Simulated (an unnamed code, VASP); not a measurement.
# LiH: VASP beside the unnamed code

One calculation is typed for both programs; each brings its own data sets. How far apart do they land? The cell is taken from a series of runs on this material, whose earlier steps may have relaxed, scaled, displaced or heated it; both programs get it as it stands.

Method: plane waves, with VASP 6.6.1 beside it; B3LYP, in the unnamed code.

## 1. Starting point

The structure is cubic, space group Fm-3m (No. 225). The conventional cell has a = 4.074 Å, b = 4.074 Å, c = 4.074 Å, α = 90.00°, β = 90.00°, γ = 90.00°. Nearest to Li lie 6 H at 2.04 Å. Nearest to H lie 6 Li at 2.04 Å. Farther neighbours are not listed.

As a file:

```cif
data_structure
_symmetry_space_group_name_H-M 'P 1'
_symmetry_Int_Tables_number 1
_cell_length_a 2.8804
_cell_length_b 2.8804
_cell_length_c 2.8804
_cell_angle_alpha 60.000
_cell_angle_beta 60.000
_cell_angle_gamma 60.000
_cell_volume 16.90
loop_
_atom_site_label
_atom_site_type_symbol
_atom_site_fract_x
_atom_site_fract_y
_atom_site_fract_z
_atom_site_occupancy
Li1 Li 0.00000 0.00000 0.00000 1
H2 H 0.50000 0.50000 0.50000 1
```

## 2. VASP: single point, B3LYP

A single point takes one fixed geometry, so differences don't come from the geometry; what else differs is listed under the comparison.

Lines of VASP's logs that name or quote its potential files are left out.

The run reads the wave functions of an earlier VASP run, which isn't shown here.

INCAR reads:

```
SYSTEM = LiH
PREC = Accurate
ENCUT = 650
EDIFF = 1E-06
NELM = 100
ISMEAR = 0
SIGMA = 0.02
LREAL = .FALSE.
ALGO = Normal
LHFCALC = .TRUE.
AEXX = 0.2
GGA = B3
AGGAX = 0.72
AGGAC = 0.81
ALDAC = 0.19
LASPH = .TRUE.
NBANDS = 8
PRECFOCK = Fast
LORBIT = 11
LWAVE = .FALSE.
LCHARG = .FALSE.
KPAR = 4
ISIF = 2
```

POSCAR reads:

```
LiH
1.0
    0.0000000000      2.0367500000      2.0367500000
    2.0367500000      0.0000000000      2.0367500000
    2.0367500000      2.0367500000      0.0000000000
Li H
1 1
Direct
    0.0000000000      0.0000000000      0.0000000000
    0.5000000000      0.5000000000      0.5000000000
```

KPOINTS reads:

```
Automatic mesh
0
Gamma
8 8 8
0 0 0
```

Potentials, in the order of the species: Li_sv and H (PBE family, release 64).

Launch:

```sh
$ mpirun -np 4 vasp_std
```

The program printed:

```text
[banner, memory and clock lines left out]
running    4 mpi-ranks, on    1 nodes
 distrk:  each k-point on    1 cores,    4 groups
 distr:  one band on    1 cores,    1 groups

 POSCAR found type information on POSCAR LiH
 POSCAR found :  2 types and       2 ions
|                                                                             |
|               ----> ADVICE to this user running VASP <----                  |
|                                                                             |
|     You enforced a specific xc type in the INCAR file but a different       |
|     [... a line on the potential file left out ...]
|     I HOPE YOU KNOW WHAT YOU ARE DOING!                                     |
|                                                                             |

 LDA part: xc-table for (Slater(with rela. corr.)+VWN3), standard interpolation
 found WAVECAR, reading the header
 POSCAR, INCAR and KPOINTS ok, starting setup
 FFT: planning ... GRIDC
 FFT: planning ... GRID_SOFT
 FFT: planning ... GRID
 reading WAVECAR
 the WAVECAR file was read successfully
 initial charge from wavefunction
 entering main loop
       N       E                     dE             d eps       ncg     rms          rms(c)
DAV:   1    -0.688030937434E+01   -0.68803E+01   -0.26758E-01   472   0.307E+00    0.339E-01
DAV:   2    -0.688194071013E+01   -0.16313E-02   -0.58701E-03   640   0.758E-01    0.244E-01
DAV:   3    -0.688040396108E+01    0.15367E-02   -0.11565E-03   568   0.142E-01    0.127E-01
DAV:   4    -0.688007124284E+01    0.33272E-03   -0.80894E-04   568   0.105E-01    0.574E-02
DAV:   5    -0.688004217682E+01    0.29066E-04   -0.23529E-04   504   0.602E-02    0.264E-02
DAV:   6    -0.688004937769E+01   -0.72009E-05   -0.51339E-05   544   0.304E-02    0.139E-02
DAV:   7    -0.688005528113E+01   -0.59034E-05   -0.99702E-06   528   0.150E-02    0.843E-03
DAV:   8    -0.688005820225E+01   -0.29211E-05   -0.19467E-06   552   0.782E-03    0.543E-03
DAV:   9    -0.688005950885E+01   -0.13066E-05   -0.44261E-07   456   0.420E-03    0.352E-03
DAV:  10    -0.688006008563E+01   -0.57678E-06   -0.13930E-07   248   0.264E-03
   1 F= -.68800601E+01 E0= -.68800601E+01  d E =-.497984-132
```

Parts of OUTCAR (step 2):

```text
ion  position               nearest neighbor table
   1  0.000  0.000  0.000-
   2  0.500  0.500  0.500-

  LATTYP: Found a face centered cubic cell.
 ALAT       =     4.0735000000

 Subroutine GETGRP returns: Found 48 space group operations
 (whereof 48 operations were pure point group operations)

The static configuration has the point symmetry O_h .

 Found     29 irreducible k-points:

   k-points           NKPTS =     29   k-points in BZ     NKDIM =    512   number of bands    NBANDS=      8

   dimension x,y,z NGX =    24 NGY =   24 NGZ =   24
   dimension x,y,z NGXF=    48 NGYF=   48 NGZF=   48

   ENCUT  =  650.0 eV  47.77 Ry    6.91 a.u.   5.99  5.99  5.99*2*pi/ulx,y,z

   NELECT =       4.0000    total number of electrons

 k-points in reciprocal lattice and weights: Automatic mesh
   0.00000000  0.00000000  0.00000000       0.002
   0.12500000  0.00000000  0.00000000       0.016
   0.25000000  0.00000000  0.00000000       0.016
   0.37500000  0.00000000  0.00000000       0.016
   0.50000000  0.00000000  0.00000000       0.008
   0.12500000  0.12500000  0.00000000       0.012
   0.25000000  0.12500000  0.00000000       0.047
   0.37500000  0.12500000  0.00000000       0.047
   0.50000000  0.12500000  0.00000000       0.047
[...]
-0.37500000  0.50000000  0.12500000       0.023
  -0.25000000  0.50000000  0.25000000       0.012

  exchange ACFDT corr.  =         0.00000000  see jH, gK, PRB 81, 115126

 average (electrostatic) potential at core
       1 -58.8017       2 -31.0727

 E-fermi :  -0.6485

 k-point     1 :       0.0000    0.0000    0.0000
  band No.  band energies     occupation
      1     -48.1994      2.00000
      2      -6.5623      2.00000
      3      16.7616      0.00000
      4      18.2835      0.00000
      5      18.2835      0.00000
      6      18.2836      0.00000
      7      23.2739      0.00000
    ...

 k-point     2 :       0.1250    0.0000    0.0000
  band No.  band energies     occupation
      1     -48.1937      2.00000
      2      -6.2651      2.00000
      3      14.5029      0.00000
      4      17.2168      0.00000
      5      17.7933      0.00000
      6      17.7933      0.00000
      7      22.8510      0.00000
    ...

 k-point     3 :       0.2500    0.0000    0.0000
  band No.  band energies     occupation
      1     -48.1796      2.00000
      2      -5.4149      2.00000
      3      10.4328      0.00000
      4      15.7991      0.00000
      5      17.1546      0.00000
      6      17.1546      0.00000
      7      22.6638      0.00000
    ...

  Total       -0.2025232     -0.2025232     -0.2025232     -0.0000000     -0.0000000      0.0000000
  in kB      -19.2018089    -19.2018089    -19.2018089     -0.0000000     -0.0000000      0.0000000
  external PRESSURE =     -19.2018089 kB  Pullay stress =       0.0000000 kB

  energy-cutoff  :      650.00
  volume of cell :       16.90
      direct lattice vectors                 reciprocal lattice vectors
     0.000000000  2.036750000  2.036750000    -0.245489137  0.245489137  0.245489137
     2.036750000  0.000000000  2.036750000     0.245489137 -0.245489137  0.245489137
     2.036750000  2.036750000  0.000000000     0.245489137  0.245489137 -0.245489137

 POSITION                                       TOTAL-FORCE (eV/Angst)
 -----------------------------------------------------------------------------------
      0.00000      0.00000      0.00000         0.000000     -0.000000      0.000000
      2.03675      2.03675      2.03675        -0.000000      0.000000     -0.000000
 -----------------------------------------------------------------------------------
    total drift:                               -0.000000     -0.000000     -0.000000

  FREE ENERGIE OF THE ION-ELECTRON SYSTEM (eV)
  ---------------------------------------------------
  free  energy   TOTEN  =        -6.8800600856 eV

  energy  without entropy=       -6.8800600856  energy(sigma->0) =       -6.88006009

 total charge
# of ion       s       p       d       tot
------------------------------------------
    1        2.017   0.060   0.000   2.077
    2        0.558   0.001   0.000   0.559
--------------------------------------------------
tot          2.575   0.061   0.000   2.637

[... 3 further parts left out ...]
```

The run ends at a pressure of -1.92 GPa.

## 3. The unnamed code: single point, B3LYP

The unnamed code runs on its default PAW (the set named soft_2) files.

The same cell, functional (in two slightly different forms), mesh and smearing now go to the unnamed code, which takes its cutoff from its data sets.

input.yaml reads:

```yaml
crystal:
  lattice:
    - [0.0, 2.03675, 2.03675]
    - [2.03675, 0.0, 2.03675]
    - [2.03675, 2.03675, 0.0]
  atoms:
    - { symbol: Li, position: [0.0, 0.0, 0.0] }
    - { symbol: H, position: [0.5, 0.5, 0.5] }
kpoints:
  mp_grid: { grid: [8, 8, 8] }
  band_path:
    path:
      - [0.0, 0.0, 0.0]
      - [0.5, 0.0, 0.5]
      - [0.625, 0.25, 0.625]
      - [0.375, 0.375, 0.75]
      - [0.5, 0.5, 0.5]
      - [0.5, 0.25, 0.75]
    npoints: 1
hamiltonian:
  xc: b3lyp
scf:
  occupations: { method: gaussian, width: 0.02 }
  n_extra_bands: 5
output:
  eigenvalues: true
  populations: true
```

Launch:

```sh
$ dft run input.yaml --threads 8 --pin off --max-ram 16384MiB --backend cpu --events-out ev --progress --plain --runs-dir out
```

The program printed:

```text
scf.n_extra_bands = 5 over 2 filled bands (N_el = 4.0): the run solves 7 bands
Engine: dft, x86_64-unknown-linux-gnu
Pseudopotentials: kind: paw
Pseudopotential: Li, paw, valence charge 3, recommended cutoff 420 eV (normal), Li.paw
Pseudopotential: H, paw, valence charge 1, recommended cutoff 420 eV (normal), H.paw
Functional definition: B3LYP
  parameter a0 = 0.2
  parameter ax = 0.72
  parameter ac = 0.81
  exchange = (1 - a0 - ax)*slater_x + ax*b88_x + a0*exact_x
  correlation = (1 - ac)*vwn_rpa_c + ac*lyp_c
Crystal: 2 atoms, lattice volume = 16.898 Å³
Basis set: ecut = 420 eV, 331 PW (Γ), exchange–correlation on 40×40×40 points (8 copies of the dense FFT grid, shifted against one another)
Bands: 7, of which v1, the nominal top of the filled ones, is band 2 counted from 1 (1 counted from 0)
Symmetry: 48 space group operations
Space group: Fm-3m (ITA 225), of the structure as read, at distance tolerance 2.6e-5 Å
k-points: 29 of 512
Non-local potential: Li, projectors of the file, l = 0: 3, l = 1: 2, l = 2: 1
Non-local potential: H, projectors of the file, l = 0: 2, l = 1: 1
PAW form: soft (Blöchl's): semilocal exchange-correlation on the pseudo side does not see the compensation charge
PAW one-centre angular grid: Li, 110 points (default); XC on 96 Gauss nodes
PAW one-centre angular grid: H, 110 points (default); XC on 64 Gauss nodes
Initial density: superposition of atomic densities (neutral atoms: chi_scale 0, normalization atom), corrected by the library's trained network
Initial wavefunctions: pseudopotential atomic-orbital guess
Functional: x = 0.1 slater + 0.9 b88, c = 0.19 vwn_rpa + 0.81 lyp, warm-up for x = 0.08 slater + 0.72 b88 + 0.2 exact, c = 0.19 vwn_rpa + 0.81 lyp
SCF iter   1: F=—  HF=-222.143160 eV  |F-HF|=—  |Δ(HF+E_count)|=         —  Δρ=8.58e-3  dr2=1.03e-2  ethr=1.77e-3  ⟨swp⟩=5.7  Hψ=926  notcnv=0
preconditioner: auto → none  [insulator: Δε(μ)=3.495 eV  Ē_g=15.760 eV  σ=0.020 eV  W_gap=1.00  n_scr=0 (ndim 8)  ℏωp=12.8 eV  f_vac=0.000  D(μ)=0.00/eV (n_scr^D=0)]
SCF iter   2: F=-222.140558 eV  HF=-222.140715 eV  |F-HF|=1.57e-4  |Δ(HF+E_count)|=   2.45e-3  Δρ=2.65e-3  dr2=1.04e-3  ethr=2.58e-4  ⟨swp⟩=2.2  Hψ=411  notcnv=0  defer=1
SCF 1 stopped early in 2 iterations: F = -222.140558 eV  dr2 = 1.04e-3
  greatest PAW one-centre occupation: 1.000 electrons in one spin orbital (limit 2), on the Li atom at site 0 (counted from 0), in its partial waves of l = 0
Initial density: handed on by an earlier stage of this run
Initial wavefunctions: those handed on with the density
Functional: x = 0.08 slater + 0.72 b88 + 0.2 exact, c = 0.19 vwn_rpa + 0.81 lyp
Frozen-core exchange: fock
SCF iter   1: F=—  HF=-222.352263 eV  |F-HF|=—  |Δ(HF+E_count)|=         —  Δρ=3.48e-3  dr2=2.21e-3  ethr=2.60e-4  ⟨swp⟩=3.9  Hψ=613  notcnv=0
preconditioner: auto → none  [insulator: Δε(μ)=4.802 eV  Ē_g=17.656 eV  σ=0.020 eV  W_gap=1.00  n_scr=0 (ndim 8)  ℏωp=12.8 eV  f_vac=0.000  D(μ)=0.00/eV (n_scr^D=0)]
SCF iter   2: F=—  HF=-222.351758 eV  |F-HF|=—  |Δ(HF+E_count)|=   5.05e-4  Δρ=1.22e-3  dr2=2.83e-4  ethr=5.03e-5  ⟨swp⟩=2.0  Hψ=380  notcnv=0
iter 3 solved again at ethr=2.53e-7 eV; its pass at ethr=5.95e-6 eV (dr2=1.01e-5 eV) is discarded
SCF iter   3: F=—  HF=-222.352193 eV  |F-HF|=—  |Δ(HF+E_count)|=   4.35e-4  Δρ=2.90e-4  dr2=1.37e-5  ethr=2.53e-7  ⟨swp⟩=2.0  Hψ=663  notcnv=0  defer=1
SCF iter   4: F=—  HF=-222.352197 eV  |F-HF|=—  |Δ(HF+E_count)|=   4.74e-6  Δρ=8.83e-5  dr2=7.40e-7  ethr=2.53e-7  ⟨swp⟩=2.6  Hψ=283  notcnv=0  defer=1
SCF iter   5: F=-222.352198 eV  HF=-222.352198 eV  |F-HF|=8.86e-8  |Δ(HF+E_count)|=   7.20e-7  Δρ=3.99e-6  dr2=2.28e-7  ethr=1.28e-8  ⟨swp⟩=2.8  Hψ=330  notcnv=0  defer=1
SCF 2 stopped early in 5 iterations: F = -222.352198 eV  dr2 = 2.28e-7
hybrid outer 1: dexx = +4.601e-4 eV, tail = 1.03e-6 eV
Frozen-core exchange: fock
SCF iter   1: F=—  HF=-222.352207 eV  |F-HF|=—  |Δ(HF+E_count)|=         —  Δρ=1.84e-5  dr2=1.97e-8  ethr=1.28e-7  ⟨swp⟩=3.9  Hψ=569  notcnv=0
preconditioner: auto → none  [insulator: Δε(μ)=4.790 eV  Ē_g=17.632 eV  σ=0.020 eV  W_gap=1.00  n_scr=0 (ndim 8)  ℏωp=12.8 eV  f_vac=0.000  D(μ)=0.00/eV (n_scr^D=0)]
iter 2 solved again at ethr=8.69e-12 eV; its pass at ethr=4.57e-10 eV (dr2=3.48e-10 eV) is discarded
SCF iter   2: F=-222.352207 eV  HF=-222.352207 eV  |F-HF|=5.77e-10  |Δ(HF+E_count)|=   5.37e-9  Δρ=2.84e-6  dr2=2.08e-9  ethr=8.69e-12  ⟨swp⟩=2.4  Hψ=580  notcnv=0
SCF 3 converged in 2 iterations: F = -222.352207 eV  dr2 = 2.08e-9
hybrid outer 2: dexx = +2.400e-8 eV, tail = 4.42e-9 eV, Δε = 8.29e-4 eV (about 5.96e-5 eV left of the loop's levels)
NSCF: frozen V_eff on 6 k-points
hybrid SCF converged: 2 outer / 7 inner (+2 warm-up), last move |dexx| = 2.40e-8 eV, tail = 4.42e-9 eV
Stability not checked: this state was not tested for a lower state beside it, because the functional holds exact exchange (a hybrid, or Hartree-Fock), whose exchange loop this test does not read (fock_operator; see scf.lower_state_search)
Free energy (F): -222.352207 eV
Frozen-core exchange: fock
Harris-Foulkes:  -222.352207 eV  (|F-HF|=5.77e-10)
Internal energy: -222.352207 eV  (E = F + TS)
E sigma→0 (E₀):  -222.352207 eV
Fermi energy:    2.021637 eV
--- Per-component energies (eV) ---
  E_band       = -100.475222
  E_kinetic    = 36.165934
  E_local      = -126.972833  (includes V_loc(G=0)·N_el)
  E_nonlocal   = -31.742089
  E_hartree    = 35.596066
  E_xc         = -16.693421
  E_vxc        = -21.432093  (∫ρ·V_xc dr)
  E_exx        = -11.896001  (= α·E_x^exact, valence–valence)
  E_paw        = -14.215871  (= ΣΔE_a)
  E_vpaw       = -3.893388  (= ΣTr[D̂ρ^β])
  E_aug_tail   = -0.001077  (compensation charges beyond the density's cutoff)
  E_ewald      = -92.592916
  E_smearing   = -0.000000  (= −TS)
  E_closure    = -0.000000  (closes the sum)
  Σ components = -222.352207   (vs F -222.352207, Δ=-2.84e-14)
--- Band table (eV; the first three rows and the last of 29) ---
  k-point 0: bands = ["-47.5882", "-5.9491", "17.3681", "18.9306", "18.9306", "18.9306", "23.8767"]
  k-point 1: bands = ["-47.5824", "-5.6515", "15.1112", "17.8444", "18.4349", "18.4349", "23.4823"]
  k-point 2: bands = ["-47.5683", "-4.8020", "11.0367", "16.4226", "17.7926", "17.7926", "23.2846"]
  k-point 28: bands = ["-47.5369", "-0.5932", "6.7276", "6.7276", "12.9698", "18.7790", "25.3555"]
--- Löwdin populations: 2 sites ---
  site symbol       q [e]
     0     Li      2.3540
     1      H      1.6035
  spilling = 0.010649 (of n_electrons = 4.000000)
```

It took 3.3 s on 8 threads of Intel Xeon 6975P-C (Granite Rapids), shared host; peak memory 0.73 GiB.

## 4. Comparison

Known differences besides the potentials themselves: exact exchange at q = 0 is treated differently, which shows on coarse meshes; the cutoff is 420 eV in the unnamed code and 650 eV in VASP; VASP's log shows a relativistic correction to its local exchange, the unnamed code's none; VASP takes a coarser grid for exact exchange (PRECFOCK = Fast). Total energies have different zeros and are not compared.

Compared:

| quantity | unnamed code | VASP | difference |
| --- | --- | --- | --- |
| gap on the k mesh (eV) | 4.790 | 4.799 | -0.009 |

A gap on the mesh is an upper bound, since the band edges may lie between its points.

## 5. Results

| Property | Result |
| --- | --- |
| difference in gap on the k mesh (single point, B3LYP) | -0.0090 eV |

The difference in gap on the k mesh is -0.0090 eV (single point, B3LYP), within the 0.08 eV picked in this series as the mark of a large difference. Such differences can come from data sets, numerical settings and the points named under the comparisons, not from the functional's error against experiment.

[Lines on the potential files, build, host, timing and source positions are cut from VASP's logs without a mark.]

[Logs are printed without paths, hosts, clocks, repeated set-up lines and the standing remarks that a program may print on its own settings, such as how far it seeks lower states.]

[Hosts, paths, dates, database ids (printed as entryN), source tags and the programs' standing remarks are cut or masked in the printed files.]

[VASP runs that did not converge can be left out without a line of their own.]
